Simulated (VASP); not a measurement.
# Ba2FeMoO6: magnetic orders

Wanted: the lowest of several collinear orders of Ba2FeMoO6. The start is a cell from a database of measured crystal structures.

Main program and level: VASP 6.6.1; PBEsol, DFT+U (Fe d 4.5 eV, Mo d 2 eV), spin-polarised, from parallel moments; plane waves and PAW (Ba_sv, Fe, Mo_sv, O), in the first sound run; inputs show where later runs differ.

## Step 1: The structure

The structure is cubic, space group Fm-3m (No. 225). The conventional cell has a = 8.069 Å, b = 8.069 Å, c = 8.069 Å, α = 90.00°, β = 90.00°, γ = 90.00°. Nearest to Ba lie 12 O at 2.85 Å. Nearest to Fe lie 6 O at 2.07 Å. Nearest to Mo lie 6 O at 1.96 Å. O has 1 Mo at 1.96 Å and 1 Fe at 2.07 Å and 4 Ba at 2.85 Å nearest. Farther neighbours and most contacts between anions are not listed.

## Step 2: Magnetic order, 10 atoms, start order ferro

Each run starts from other signs of the moments at the same geometry and cutoff; gentle mixing helps it keep them. Any wave vector in a name is a fraction of the reciprocal vectors of the first cell as typed.

The input, INCAR:

```
SYSTEM = Ba2FeMoO6
PREC = Normal
ENCUT = 480
EDIFF = 1E-06
NELM = 150
ISMEAR = -1
SIGMA = 0.05
LREAL = .FALSE.
ALGO = Normal
GGA = PS
NBANDS = 49
ISPIN = 2
MAGMOM = 0 0 4 2 0 0 0 0 0 0
LDAU = .TRUE.
LDAUTYPE = 2
LDAUL = -1 2 2 -1
LDAUU = 0 4.5 2 0
LDAUJ = 0 0 0 0
LDAUPRINT = 1
LASPH = .TRUE.
LMAXMIX = 4
LORBIT = 11
LWAVE = .FALSE.
LCHARG = .TRUE.
KPAR = 4
AMIX = 0.2
BMIX = 1E-04
AMIX_MAG = 0.8
BMIX_MAG = 1E-04
```

The input, POSCAR:

```
Ba2FeMoO6
1.0
    0.0000000000      4.0345000000      4.0345000000
    4.0345000000      0.0000000000      4.0345000000
    4.0345000000      4.0345000000      0.0000000000
Ba Fe Mo O
2 1 1 6
Direct
    0.2500000000      0.2500000000      0.2500000000
    0.7500000000      0.7500000000      0.7500000000
    0.5000000000      0.5000000000      0.5000000000
    0.0000000000      0.0000000000      0.0000000000
    0.7568000000      0.2432000000      0.2432000000
    0.2432000000      0.7568000000      0.2432000000
    0.2432000000      0.7568000000      0.7568000000
    0.7568000000      0.2432000000      0.7568000000
    0.2432000000      0.2432000000      0.7568000000
    0.7568000000      0.7568000000      0.2432000000
```

The input, KPOINTS:

```
Automatic mesh
0
Gamma
8 8 8
0 0 0
```

PAW data sets: Ba_sv, Fe, Mo_sv and O (PBE family, release 64).

Launch:

```
mpirun -np 4 vasp_std
```

Log:

```text
[banner, memory and clock lines left out]
running    4 mpi-ranks, on    1 nodes
 distrk:  each k-point on    1 cores,    4 groups
 distr:  one band on    1 cores,    1 groups

 POSCAR found type information on POSCAR BaFeMoO
 POSCAR found :  4 types and      10 ions
|                                                                             |
|               ----> ADVICE to this user running VASP <----                  |
|                                                                             |
|     You enforced a specific xc type in the INCAR file but a different       |
|     [... a line on the potential file left out ...]
|     I HOPE YOU KNOW WHAT YOU ARE DOING!                                     |
|                                                                             |

 LDA part: xc-table for (Slater+PW92), standard interpolation
 POSCAR, INCAR and KPOINTS ok, starting setup
 FFT: planning ... GRIDC
 FFT: planning ... GRID_SOFT
 FFT: planning ... GRID
 WAVECAR not read
 entering main loop
       N       E                     dE             d eps       ncg     rms          rms(c)
DAV:   1     0.787718207608E+03    0.78772E+03   -0.37397E+04  5684   0.152E+03
DAV:   2    -0.115232585783E+02   -0.79924E+03   -0.75817E+03  6651   0.414E+02
DAV:   3    -0.887780490017E+02   -0.77255E+02   -0.76066E+02  6985   0.144E+02
DAV:   4    -0.919199460164E+02   -0.31419E+01   -0.31109E+01  8536   0.268E+01
DAV:   5    -0.920085910975E+02   -0.88645E-01   -0.88494E-01  7675   0.376E+00    0.557E+01
DAV:   6    -0.765361239130E+02    0.15472E+02   -0.36206E+01  8125   0.421E+01    0.359E+01
DAV:   7    -0.756953400478E+02    0.84078E+00   -0.16133E+01  8456   0.381E+01    0.270E+01
DAV:   8    -0.754840185571E+02    0.21132E+00   -0.43460E+00  8500   0.253E+01    0.170E+01
DAV:   9    -0.754571006687E+02    0.26918E-01   -0.57198E-01  8199   0.773E+00    0.118E+01
DAV:  10    -0.753973829017E+02    0.59718E-01   -0.58384E-01  8222   0.101E+01    0.407E+00
DAV:  11    -0.753947168283E+02    0.26661E-02   -0.20809E-01  8028   0.513E+00    0.145E+00
DAV:  12    -0.754206230664E+02   -0.25906E-01   -0.36871E-02  7118   0.107E+00    0.611E-01
DAV:  13    -0.754214176564E+02   -0.79459E-03   -0.48443E-03  7655   0.556E-01    0.372E-01
DAV:  14    -0.754212292664E+02    0.18839E-03   -0.31430E-03  8325   0.727E-01    0.155E-01
DAV:  15    -0.754213415401E+02   -0.11227E-03   -0.37437E-04  7701   0.173E-01    0.781E-02
DAV:  16    -0.754213542841E+02   -0.12744E-04   -0.94391E-05  8790   0.103E-01    0.315E-02
DAV:  17    -0.754213588795E+02   -0.45954E-05   -0.13452E-05  6013   0.170E-02    0.213E-02
DAV:  18    -0.754213579325E+02    0.94700E-06   -0.11017E-05  7752   0.387E-02    0.916E-03
DAV:  19    -0.754213584169E+02   -0.48442E-06   -0.18819E-06  5046   0.142E-02
   1 F= -.75421358E+02 E0= -.75416164E+02  d E =-.103881E-01  mag=     4.0005
```

Elapsed: 56 s, on 4 MPI ranks of AMD EPYC 9R45, shared host; peak memory 1.5 GiB.

The logs omit lines about the potential files and the build; timing stands in the text.

From OUTCAR (step 2):

```text
ion  position               nearest neighbor table
   1  0.250  0.250  0.250-   5 2.85   8 2.85  10 2.85   6 2.85   7 2.85  10 2.85   7 2.85   8 2.85
                             9 2.85   5 2.85   6 2.85   9 2.85   4 3.49   4 3.49   4 3.49   3 3.49
   2  0.750  0.750  0.750-   7 2.85   8 2.85  10 2.85   5 2.85   6 2.85  10 2.85   5 2.85   8 2.85
                             9 2.85   6 2.85   7 2.85   9 2.85   3 3.49   3 3.49   4 3.49   3 3.49
   3  0.500  0.500  0.500-   5 2.07   6 2.07   7 2.07   8 2.07   9 2.07  10 2.07   1 3.49   1 3.49
                             1 3.49   2 3.49   2 3.49   2 3.49   2 3.49   1 3.49
   4  0.000  0.000  0.000-   5 1.96   6 1.96   7 1.96   8 1.96   9 1.96  10 1.96   2 3.49   2 3.49
                             2 3.49   1 3.49   1 3.49   1 3.49   2 3.49   1 3.49
   5  0.757  0.243  0.243-   4 1.96   3 2.07   1 2.85   2 2.85   2 2.85   1 2.85
   6  0.243  0.757  0.243-   4 1.96   3 2.07   1 2.85   2 2.85   2 2.85   1 2.85
   7  0.243  0.757  0.757-   4 1.96   3 2.07   2 2.85   2 2.85   1 2.85   1 2.85
   8  0.757  0.243  0.757-   4 1.96   3 2.07   2 2.85   2 2.85   1 2.85   1 2.85
   9  0.243  0.243  0.757-   4 1.96   3 2.07   1 2.85   2 2.85   2 2.85   1 2.85
  10  0.757  0.757  0.243-   4 1.96   3 2.07   2 2.85   2 2.85   1 2.85   1 2.85

  LATTYP: Found a face centered cubic cell.
 ALAT       =     8.0690000000

 Subroutine GETGRP returns: Found 48 space group operations
 (whereof 48 operations were pure point group operations)

The static configuration has the point symmetry O_h .

 Found     29 irreducible k-points:

   k-points           NKPTS =     29   k-points in BZ     NKDIM =     29   number of bands    NBANDS=     49

   dimension x,y,z NGX =    32 NGY =   32 NGZ =   32
   dimension x,y,z NGXF=    64 NGYF=   64 NGZF=   64

   ENCUT  =  480.0 eV  35.28 Ry    5.94 a.u.  10.19 10.19 10.19*2*pi/ulx,y,z

   NELECT =      78.0000    total number of electrons

 k-points in reciprocal lattice and weights: Automatic mesh
   0.00000000  0.00000000  0.00000000       0.002
   0.12500000  0.00000000  0.00000000       0.016
   0.25000000  0.00000000  0.00000000       0.016
   0.37500000  0.00000000  0.00000000       0.016
   0.50000000  0.00000000  0.00000000       0.008
   0.12500000  0.12500000  0.00000000       0.012
   0.25000000  0.12500000  0.00000000       0.047
   0.37500000  0.12500000  0.00000000       0.047
   0.50000000  0.12500000  0.00000000       0.047
[...]
-0.37500000  0.50000000  0.12500000       0.023
  -0.25000000  0.50000000  0.25000000       0.012

atom =   3  type =  2  l = 2

 onsite density matrix

spin component  1

  0.9728 -0.0000  0.0000 -0.0000 -0.0000
 -0.0000  0.9728  0.0000 -0.0000 -0.0000
  0.0000  0.0000  1.0364  0.0000 -0.0000
 -0.0000 -0.0000  0.0000  0.9728  0.0000
 -0.0000 -0.0000 -0.0000  0.0000  1.0364

spin component  2

  0.1897  0.0000  0.0000  0.0000 -0.0000
  0.0000  0.1897 -0.0000 -0.0000  0.0000
  0.0000 -0.0000  0.1739 -0.0000  0.0000
  0.0000 -0.0000 -0.0000  0.1897 -0.0000
 -0.0000  0.0000  0.0000 -0.0000  0.1739

 occupancies and eigenvectors

  o =  0.1739  v =  0.0000  0.0000  0.0000  0.0000  0.0000  0.0000  0.0000  0.0055  0.0000  1.0000      0.0000  0.0000  0.0000  0.0000  0.0000  0.0000  0.0000  0.0000  0.0000  0.0000
  o =  0.1739  v =  0.0000  0.0000  0.0000  0.0000  0.0000  0.0000 -0.0000  1.0000 -0.0000 -0.0055      0.0000  0.0000  0.0000  0.0000  0.0000  0.0000  0.0000  0.0000  0.0000  0.0000
  o =  0.1897  v =  0.0000  0.0000  0.0000  0.0000  0.0000  0.0000  0.0449 -0.0000 -0.9990  0.0000      0.0000  0.0000  0.0000  0.0000  0.0000  0.0000  0.0000  0.0000  0.0000  0.0000
  o =  0.1897  v =  0.0000  0.0000  0.0000  0.0000  0.0000  0.0000  0.9990  0.0000  0.0449 -0.0000      0.0000  0.0000  0.0000  0.0000  0.0000  0.0000  0.0000  0.0000  0.0000  0.0000
  o =  0.1897  v =  0.0000  0.0000  0.0000  0.0000  0.0000  1.0000  0.0000  0.0000  0.0000  0.0000      0.0000  0.0000  0.0000  0.0000  0.0000  0.0000  0.0000  0.0000  0.0000  0.0000
  o =  0.9728  v =  1.0000  0.0000  0.0000  0.0000  0.0000  0.0000  0.0000  0.0000  0.0000  0.0000      0.0000  0.0000  0.0000  0.0000  0.0000  0.0000  0.0000  0.0000  0.0000  0.0000
  o =  0.9728  v =  0.0000  0.4708  0.0000  0.8822  0.0000  0.0000  0.0000  0.0000  0.0000  0.0000      0.0000  0.0000  0.0000  0.0000  0.0000  0.0000  0.0000  0.0000  0.0000  0.0000
  o =  0.9728  v =  0.0000 -0.8822 -0.0000  0.4708  0.0000  0.0000  0.0000  0.0000  0.0000  0.0000      0.0000  0.0000  0.0000  0.0000  0.0000  0.0000  0.0000  0.0000  0.0000  0.0000
  o =  1.0364  v =  0.0000 -0.0000  0.0576  0.0000 -0.9983  0.0000  0.0000  0.0000  0.0000  0.0000      0.0000  0.0000  0.0000  0.0000  0.0000  0.0000  0.0000  0.0000  0.0000  0.0000
  o =  1.0364  v =  0.0000  0.0000 -0.9983  0.0000 -0.0576  0.0000  0.0000  0.0000  0.0000  0.0000      0.0000  0.0000  0.0000  0.0000  0.0000  0.0000  0.0000  0.0000  0.0000  0.0000

atom =   4  type =  3  l = 2

 onsite density matrix

spin component  1

  0.2408  0.0000 -0.0000 -0.0000  0.0000
  0.0000  0.2408  0.0000 -0.0000 -0.0000
 -0.0000  0.0000  0.4189  0.0000  0.0000
 -0.0000 -0.0000  0.0000  0.2408  0.0000
  0.0000 -0.0000  0.0000  0.0000  0.4189

spin component  2

  0.4131 -0.0000 -0.0000  0.0000  0.0000
 -0.0000  0.4131  0.0000 -0.0000  0.0000
 -0.0000  0.0000  0.4070  0.0000  0.0000
  0.0000 -0.0000  0.0000  0.4131  0.0000
  0.0000  0.0000  0.0000  0.0000  0.4070

 occupancies and eigenvectors

  o =  0.2408  v =  1.0000  0.0000  0.0000  0.0000  0.0000  0.0000  0.0000  0.0000  0.0000  0.0000      0.0000  0.0000  0.0000  0.0000  0.0000  0.0000  0.0000  0.0000  0.0000  0.0000
  o =  0.2408  v =  0.0000  0.5987 -0.0000  0.8010 -0.0000  0.0000  0.0000  0.0000  0.0000  0.0000      0.0000  0.0000  0.0000  0.0000  0.0000  0.0000  0.0000  0.0000  0.0000  0.0000
  o =  0.2408  v =  0.0000 -0.8010 -0.0000  0.5987 -0.0000  0.0000  0.0000  0.0000  0.0000  0.0000      0.0000  0.0000  0.0000  0.0000  0.0000  0.0000  0.0000  0.0000  0.0000  0.0000
  o =  0.4070  v =  0.0000  0.0000  0.0000  0.0000  0.0000  0.0000 -0.0000 -0.9998  0.0000  0.0211      0.0000  0.0000  0.0000  0.0000  0.0000  0.0000  0.0000  0.0000  0.0000  0.0000
  o =  0.4070  v =  0.0000  0.0000  0.0000  0.0000  0.0000  0.0000 -0.0000 -0.0211 -0.0000 -0.9998      0.0000  0.0000  0.0000  0.0000  0.0000  0.0000  0.0000  0.0000  0.0000  0.0000
  o =  0.4131  v =  0.0000  0.0000  0.0000  0.0000  0.0000  1.0000  0.0000  0.0000  0.0000  0.0000      0.0000  0.0000  0.0000  0.0000  0.0000  0.0000  0.0000  0.0000  0.0000  0.0000
  o =  0.4131  v =  0.0000  0.0000  0.0000  0.0000  0.0000  0.0000  0.8718 -0.0000 -0.4898 -0.0000      0.0000  0.0000  0.0000  0.0000  0.0000  0.0000  0.0000  0.0000  0.0000  0.0000
  o =  0.4131  v =  0.0000  0.0000  0.0000  0.0000  0.0000  0.0000  0.4898 -0.0000  0.8718 -0.0000      0.0000  0.0000  0.0000  0.0000  0.0000  0.0000  0.0000  0.0000  0.0000  0.0000
  o =  0.4189  v =  0.0000  0.0000 -1.0000 -0.0000  0.0041  0.0000  0.0000  0.0000  0.0000  0.0000      0.0000  0.0000  0.0000  0.0000  0.0000  0.0000  0.0000  0.0000  0.0000  0.0000
  o =  0.4189  v =  0.0000 -0.0000 -0.0041 -0.0000 -1.0000  0.0000  0.0000  0.0000  0.0000  0.0000      0.0000  0.0000  0.0000  0.0000  0.0000  0.0000  0.0000  0.0000  0.0000  0.0000

 average (electrostatic) potential at core
       1 -33.2396       2 -33.2396       3 -46.1440       4 -78.5828       5 -70.0948
       6 -70.0948       7 -70.0948       8 -70.0948       9 -70.0948      10 -70.0948

 E-fermi :   5.4913

 spin component 1
 k-point     1 :       0.0000    0.0000    0.0000
  band No.  band energies     occupation
    ...
     37       2.9070      1.00000
     38       2.9070      1.00000
     39       3.2222      1.00000
     40       3.2222      1.00000
     41       3.2222      1.00000
     42       6.3500      0.00000
     43       6.3500      0.00000
     44       6.3500      0.00000
     45       8.2285      0.00000
     46       8.2285      0.00000
    ...

 k-point     2 :       0.1250    0.0000    0.0000
  band No.  band energies     occupation
    ...
     37       2.9563      1.00000
     38       2.9563      1.00000
     39       3.1366      1.00000
     40       3.1366      1.00000
     41       3.1775      1.00000
     42       6.3629      0.00000
     43       6.3857      0.00000
     44       6.3857      0.00000
     45       8.4524      0.00000
     46       8.4524      0.00000
    ...

 k-point     3 :       0.2500    0.0000    0.0000
  band No.  band energies     occupation
    ...
     37       2.8558      1.00000
     38       2.8559      1.00000
     39       3.0541      1.00000
     40       3.1898      1.00000
     41       3.1898      1.00000
     42       6.3918      0.00000
     43       6.4429      0.00000
     44       6.4429      0.00000
     45       9.0497      0.00000
     46       9.0497      0.00000
    ...

 k-point     4 :       0.3750    0.0000    0.0000
  band No.  band energies     occupation
    ...
     37       2.6386      1.00000
     38       2.6386      1.00000
     39       2.8842      1.00000
     40       3.4012      1.00000
     41       3.4012      1.00000
     42       6.4179      0.00000
     43       6.4737      0.00000
     44       6.4737      0.00000
     45       9.8250      0.00000
     46       9.8250      0.00000
    ...

 k-point     5 :       0.5000    0.0000    0.0000
  band No.  band energies     occupation
    ...
     37       2.5430      1.00000
     38       2.5430      1.00000
     39       2.7655      1.00000
     40       3.4980      1.00000
     41       3.4980      1.00000
     42       6.4280      0.00000
     43       6.4808      0.00000
     44       6.4808      0.00000
     45      10.1763      0.00000
     46      10.1763      0.00000
    ...

 k-point     6 :       0.1250    0.1250    0.0000
  band No.  band energies     occupation
    ...
     37       2.8272      1.00000
     38       2.9254      1.00000
     39       3.0866      1.00000
     40       3.0866      1.00000
     41       3.2093      1.00000
     42       6.3108      0.00000
     43       6.4335      0.00000
     44       6.4335      0.00000
     45       8.5125      0.00000
     46       8.5306      0.00000
    ...

  Total       -1.6488443     -1.6488443     -1.6488443     -0.0000000     -0.0000000      0.0000000
  in kB      -20.1136584    -20.1136584    -20.1136584     -0.0000000     -0.0000000      0.0000000
  external PRESSURE =     -20.1136584 kB  Pullay stress =       0.0000000 kB

  energy-cutoff  :      480.00
  volume of cell :      131.34
      direct lattice vectors                 reciprocal lattice vectors
     0.000000000  4.034500000  4.034500000    -0.123931094  0.123931094  0.123931094
     4.034500000  0.000000000  4.034500000     0.123931094 -0.123931094  0.123931094
     4.034500000  4.034500000  0.000000000     0.123931094  0.123931094 -0.123931094

 POSITION                                       TOTAL-FORCE (eV/Angst)
 -----------------------------------------------------------------------------------
      2.01725      2.01725      2.01725        -0.000000     -0.000000     -0.000000
      6.05175      6.05175      6.05175         0.000000      0.000000      0.000000
      4.03450      4.03450      4.03450        -0.000000      0.000000      0.000000
      0.00000      0.00000      0.00000        -0.000000      0.000000     -0.000000
      1.96238      4.03450      4.03450         0.011920      0.000000      0.000000
      4.03450      1.96238      4.03450        -0.000000      0.011920      0.000000
      6.10662      4.03450      4.03450        -0.011920      0.000000      0.000000
      4.03450      6.10662      4.03450        -0.000000     -0.011920      0.000000
      4.03450      4.03450      1.96238        -0.000000      0.000000      0.011920
      4.03450      4.03450      6.10662        -0.000000      0.000000     -0.011920
 -----------------------------------------------------------------------------------
    total drift:                               -0.000000     -0.000000     -0.000000

  FREE ENERGIE OF THE ION-ELECTRON SYSTEM (eV)
  ---------------------------------------------------
  free  energy   TOTEN  =       -75.4213584169 eV

  energy  without entropy=      -75.4109703009  energy(sigma->0) =      -75.41616436

 total charge
# of ion       s       p       d       tot
------------------------------------------
    1        2.000   5.627   0.318   7.944
    2        2.000   5.627   0.318   7.944
    3        0.333   0.463   5.883   6.680
    4        2.371   6.349   3.554  12.274
    5        1.563   3.444   0.000   5.007
    6        1.563   3.444   0.000   5.007
    7        1.563   3.444   0.000   5.007
    8        1.563   3.444   0.000   5.007
    9        1.563   3.444   0.000   5.007
   10        1.563   3.444   0.000   5.007
--------------------------------------------------
tot         16.080  38.729  10.073  64.883

 magnetization (x)
# of ion       s       p       d       tot
------------------------------------------
    1       -0.000   0.000  -0.007  -0.007
    2       -0.000   0.000  -0.007  -0.007
    3        0.018   0.020   4.069   4.107
    4        0.003   0.004  -0.491  -0.485
    5        0.006   0.066   0.000   0.072
    6        0.006   0.066   0.000   0.072
    7        0.006   0.066   0.000   0.072
    8        0.006   0.066   0.000   0.072
    9        0.006   0.066   0.000   0.072
   10        0.006   0.066   0.000   0.072
--------------------------------------------------
tot          0.054   0.423   3.564   4.041

[... 6 further parts left out ...]
```

The magnetic state follows from one typed start and may not be the lowest. Harder data sets than Ba_sv exist (the GW ones), and pressures, volumes and forces can shift noticeably with them. The PAW data sets were made with PBE, which is usual practice but a small mismatch for other functionals.

Numbers from this step:

```yaml
electronic_cycles: 19
electrons: 78
free_energy_toten: -75.4214 eV
energy_at_zero_smearing: -75.4162 eV
fermi_energy: 5.491 eV
moment_of_the_cell_from_the_last_line_of_the_log: 4.000 μB
metallic: yes
```

Spin moment in the PAW sphere by atom:

| atom | spin moment in the PAW sphere (μB) |
| --- | --- |
| Ba1 | -0.01 |
| Ba2 | -0.01 |
| Fe3 | 4.11 |
| Mo4 | -0.48 |
| O5 | 0.07 |
| O6 | 0.07 |
| O7 | 0.07 |
| O8 | 0.07 |
| O9 | 0.07 |
| O10 | 0.07 |

Spin density in the ac plane of the conventional cell at fractional y = 0.000, with atoms of Fe and Mo and O within 0.2 Å of it.

Ten even steps from '0' (-0.2 e/Å³) to '9' (5.6 e/Å³), each cell a mean:
```
00000000014862000000000
00000000001220000000000
00000000000000000000000
00000000000000000000000
00000000000000000000000
00000000000000000000000
00000000000000000000000
00000000000000000000000
00000000000000000000000
21000000000000000000002
74100000000000000000026
95100000000000000000028
52000000000000000000014
10000000000000000000001
00000000000000000000000
00000000000000000000000
00000000000000000000000
00000000000000000000000
00000000000000000000000
00000000000000000000000
00000000000110000000000
00000000002541000000000
00000000015972000000000
```
Columns run along a (8.1 Å), rows up along c (8.1 Å), edges of the conventional cell, whose origin can differ from the input's. Atoms in or near the plane, at fractional coordinates: Fe at (0.50, 0.00), Fe at (0.00, 0.50), Mo at (0.00, 0.00), Mo at (0.50, 0.50), O at (0.24, 0.00), O at (0.74, 0.50), O at (0.76, 0.00), O at (0.26, 0.50), O at (0.00, 0.24), O at (0.50, 0.74), O at (0.50, 0.26), O at (0.00, 0.76).

Valence density in the ac plane of the conventional cell at fractional y = 0.000, with atoms of Fe and Mo and O within 0.2 Å of it. It is the smooth field of the valence electrons, not physical close to the nuclei.

Ten even steps from '0' (0.0 e/Å³) to '9' (7.4 e/Å³), each cell a mean:
```
96213762003761014752138
42001220001210001210013
10000000000000000000001
21000000000110000000002
73000000002541000000015
94100000014972000000027
52000000003751000000014
10000000001220000000001
00000000000110000000000
21000221002431001210001
73002673126983125741016
94103894127994127951027
52001442014762013420013
10000010001220000100000
00000000000110000000000
21000000002431000000002
83000000014972000000026
94100000004862000000027
42000000001320000000013
10000000000000000000001
21000100000100000100002
74102431002431002431026
97214982015972015972149
```
Columns run along a (8.1 Å), rows up along c (8.1 Å), edges of the conventional cell, whose origin can differ from the input's. Atoms in or near the plane, at fractional coordinates: Fe at (0.50, 0.00), Fe at (0.00, 0.50), Mo at (0.00, 0.00), Mo at (0.50, 0.50), O at (0.24, 0.00), O at (0.74, 0.50), O at (0.76, 0.00), O at (0.26, 0.50), O at (0.00, 0.24), O at (0.50, 0.74), O at (0.50, 0.26), O at (0.00, 0.76).

The largest moment at the end is 4.11 μB, and the moments of the cell sum to 4.00 μB.

(Continued in part 2 of 3.)

[Lines on the potential files, build, host, timing and source positions are cut from VASP's logs without a mark.]

[Logs are printed without paths, hosts, clocks, repeated set-up lines and the standing remarks that a program may print on its own settings, such as how far it seeks lower states.]

[Hosts, paths, dates, database ids (printed as entryN), source tags and the programs' standing remarks are cut or masked in the printed files.]

[Runs that stopped without an error message from VASP are left out.]

[In band tables of VASP the shares of atoms and orbitals are scaled to a sum of 1 inside the atoms' spheres.]
